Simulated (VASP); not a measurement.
# KTaO3 (Pm-3m) in VASP: further runs, part 2 of 2

VASP 6.6.1. Earlier steps stand in the parts before.

**3. Relaxation of cell and atoms, PBE (cell and atoms relaxed tightly for phonons)**

Input file INCAR:

```
SYSTEM = KTaO3
PREC     = Accurate       ! precision mode
ENCUT    = 600            ! plane-wave cutoff, eV
EDIFF    = 1E-6           ! SCF threshold, eV
ISMEAR   = 0              ! smearing method
SIGMA    = 0.01           ! smearing width, eV
LREAL    = .False.        ! projectors in reciprocal space
LASPH    = .True.         ! aspherical terms in the spheres
NELM     = 100            ! most SCF steps
ALGO     = Normal         ! electronic algorithm
ISIF     = 3              ! what is computed and relaxed
LWAVE    = .False.        ! write WAVECAR
LCHARG   = .False.        ! write CHGCAR
GGA      = PE             ! functional
IBRION   = 2              ! ionic algorithm
NSW      = 80             ! ionic steps
EDIFFG   = -0.001         ! ionic threshold
```

Input file KPOINTS:

```
Automatic mesh
0
Gamma
  6 6 6
  0 0 0
```

Input file POSCAR:

```
KTaO3
1.0
    4.0243816784      0.0000000000      0.0000000000
    0.0000000000      4.0243816784      0.0000000000
    0.0000000000      0.0000000000      4.0243816784
K Ta O
1 1 3
Direct
    0.5000000000      0.5000000000      0.5000000000
    0.0000000000      0.0000000000      0.0000000000
    0.5000000000      0.0000000000      0.0000000000
    0.0000000000      0.5000000000      0.0000000000
    0.0000000000      0.0000000000      0.5000000000
```

Potentials or basis: VASP PAW PBE potentials, release 64 (K_sv, Ta_pv, O).

On the command line:

```
cat potpaw_PBE.64/K_sv/POTCAR potpaw_PBE.64/Ta_pv/POTCAR potpaw_PBE.64/O/POTCAR > POTCAR
mpirun -np 1 vasp_std > vasp.out
```

OUTCAR:

```text
SYSTEM = KTaO3
   PREC = Accurate
   ENCUT = 600
   EDIFF = 1E-6
   ISMEAR = 0
   LREAL = .False.
   LASPH = .True.
   NELM = 100
   ISIF = 3
   GGA = PE
   IBRION = 2
   NSW = 80
   EDIFFG = -0.001

 ion  position               nearest neighbor table
   1  0.500  0.500  0.500-   3 2.85   4 2.85   5 2.85   3 2.85   4 2.85   3 2.85   5 2.85   3 2.85
                             4 2.85   5 2.85   4 2.85   5 2.85   2 3.49   2 3.49   2 3.49   2 3.49
   2  0.000  0.000  0.000-   3 2.01   4 2.01   5 2.01   5 2.01   4 2.01   3 2.01   1 3.49   1 3.49
                             1 3.49   1 3.49   1 3.49   1 3.49   1 3.49   1 3.49
   3  0.500  0.000  0.000-   2 2.01   2 2.01   1 2.85   1 2.85   1 2.85   1 2.85
   4  0.000  0.500  0.000-   2 2.01   2 2.01   1 2.85   1 2.85   1 2.85   1 2.85
   5  0.000  0.000  0.500-   2 2.01   2 2.01   1 2.85   1 2.85   1 2.85   1 2.85

  LATTYP: Found a simple cubic cell.
 ALAT       =     4.0243816784

[... 191 lines left out ...]
  Total        0.1713613      0.1713613      0.1713613     -0.0000000      0.0000000      0.0000000
  in kB        4.2123646      4.2123646      4.2123646     -0.0000000      0.0000000      0.0000000
  external PRESSURE =       4.2123646 kB  Pullay stress =       0.0000000 kB
[... 65 lines left out ...]
--------------------------------------- Ionic step        3  -------------------------------------------

 number of electron      38.0000007 magnetization

 Free energy of the ion-electron system (eV)
  ---------------------------------------------------
  ext. energy  EPLUGINS =         0.00000000
  ---------------------------------------------------
  free energy    TOTEN  =       -41.07463559 eV

  energy without entropy =      -41.07463559  energy(sigma->0) =      -41.07463559

 E-fermi :   1.6745     XC(G=0): -10.7224

 val. band max:        1.6032600439   @ k =   0.5000   0.5000   0.5000
 cond. band min:       3.7143850473   @ k =   0.0000   0.0000   0.0000
 fundamental gap:      2.1111250034
 Fermi energy:         1.6744701407

 k-point     1 :       0.0000    0.0000    0.0000
  band No.  band energies     occupation
      1     -32.6527      2.00000
      2     -32.6527      2.00000
      3     -32.6527      2.00000
      4     -25.7439      2.00000
      5     -15.8426      2.00000
      6     -15.1457      2.00000
[... 541 lines left out ...]
  FREE ENERGIE OF THE ION-ELECTRON SYSTEM (eV)
  ---------------------------------------------------
  free  energy   TOTEN  =       -41.0746355915 eV

  energy  without entropy=      -41.0746355915  energy(sigma->0) =      -41.07463559

 reached required accuracy - stopping structural energy minimisation
```

OSZICAR:

```text
N       E                     dE             d eps       ncg     rms          rms(c)
DAV:   1     0.356432270900E+03    0.35643E+03   -0.22896E+04   920   0.184E+03
DAV:   2    -0.284314202880E+02   -0.38486E+03   -0.37763E+03  1142   0.470E+02
DAV:   3    -0.488137959359E+02   -0.20382E+02   -0.20328E+02  1197   0.108E+02
[... 23 lines left out ...]
DAV:   3    -0.410746518797E+02    0.26612E-03   -0.48071E-04  1189   0.212E-01    0.586E-02
DAV:   4    -0.410746254226E+02    0.26457E-04   -0.17606E-04  1312   0.891E-02    0.323E-02
DAV:   5    -0.410746331132E+02   -0.76906E-05   -0.12367E-05  1538   0.213E-02    0.796E-03
DAV:   6    -0.410746352051E+02   -0.20919E-05   -0.33804E-06  1210   0.125E-02    0.311E-03
DAV:   7    -0.410746355915E+02   -0.38636E-06   -0.18120E-07   607   0.306E-03
   3 F= -.41074636E+02 E0= -.41074636E+02  d E =-.183093E-03
```

CONTCAR:

```text
KTaO3
   1.00000000000000
     4.0272866020700988   -0.0000000000000000    0.0000000000000000
    -0.0000000000000000    4.0272866020700988   -0.0000000000000000
    -0.0000000000000000    0.0000000000000000    4.0272866020700988
  K               Ta              O
     1     1     3
Direct
     0.5000000000000000    0.5000000000000000    0.5000000000000000
     0.0000000000000000    0.0000000000000000    0.0000000000000000
     0.5000000000000000    0.0000000000000000    0.0000000000000000
     0.0000000000000000    0.5000000000000000    0.0000000000000000
     0.0000000000000000    0.0000000000000000    0.5000000000000000

  0.00000000E+00  0.00000000E+00  0.00000000E+00
  0.00000000E+00  0.00000000E+00  0.00000000E+00
  0.00000000E+00  0.00000000E+00  0.00000000E+00
  0.00000000E+00  0.00000000E+00  0.00000000E+00
  0.00000000E+00  0.00000000E+00  0.00000000E+00
```

Wall time 32 s (1 thread of Intel Xeon Platinum 8488C (Sapphire Rapids), shared host); peak memory 0.21 GiB.

Results:

| Property | Result |
| --- | --- |
| Free energy | -41.0746 eV |
| Relaxed volume | 13.06 Å³/atom |
| Relaxed cell | a = 4.027 Å, b = 4.027 Å, c = 4.027 Å, α = 90.00°, β = 90.00°, γ = 90.00° |
| Space group after relaxing (to 0.05 Å) | Pm-3m (No. 221) |
| Energy gained by relaxing | 0.0 meV/atom |
| Ionic steps | 3 |
| Pressure after relaxing | 0.0 GPa |
| Band gap on the k mesh | 2.11 eV, indirect (least direct gap 2.74 eV) |

Step by step:
```tsv
step	energy change (eV)	largest force (eV/Å)	pressure (GPa)	volume (Å³)
1	0.0000	0.0000	0.42	65.18
2	0.0001	0.0000	-0.51	65.50
3	-0.0002	0.0000	0.00	65.32
```

Final structure:
```
K Ta O
1.0
     4.02729    0.00000    0.00000
     0.00000    4.02729    0.00000
     0.00000    0.00000    4.02729
K Ta O
1 1 3
Direct
  0.50000 0.50000 0.50000
  0.00000 0.00000 0.00000
  0.50000 0.00000 0.00000
  0.00000 0.50000 0.00000
  0.00000 0.00000 0.50000
```

Levels at points of the mesh, in eV from the valence-band top:
| k point | band 16 | band 17 | band 18 | band 19 | band 20 | band 21 | band 22 | band 23 |
| --- | --- | --- | --- | --- | --- | --- | --- | --- |
| (0.00, 0.00, 0.00) | -1.01 | -0.63 | -0.63 | -0.63 | 2.11 | 2.11 | 2.11 | 6.40 |
| (0.50, 0.00, 0.00) | -2.07 | -1.44 | -0.85 | -0.85 | 2.26 | 4.83 | 4.83 | 6.46 |
| (0.50, 0.50, 0.00) | -1.70 | -1.40 | -1.40 | -0.04 | 4.86 | 4.86 | 6.10 | 7.29 |
| (0.50, 0.50, 0.50) | -3.81 | 0.00 | 0.00 | 0.00 | 6.21 | 6.21 | 6.21 | 8.83 |

Caveat: spin-orbit coupling is left out, which moves the levels of the heavy elements. A k mesh can miss the band edges.
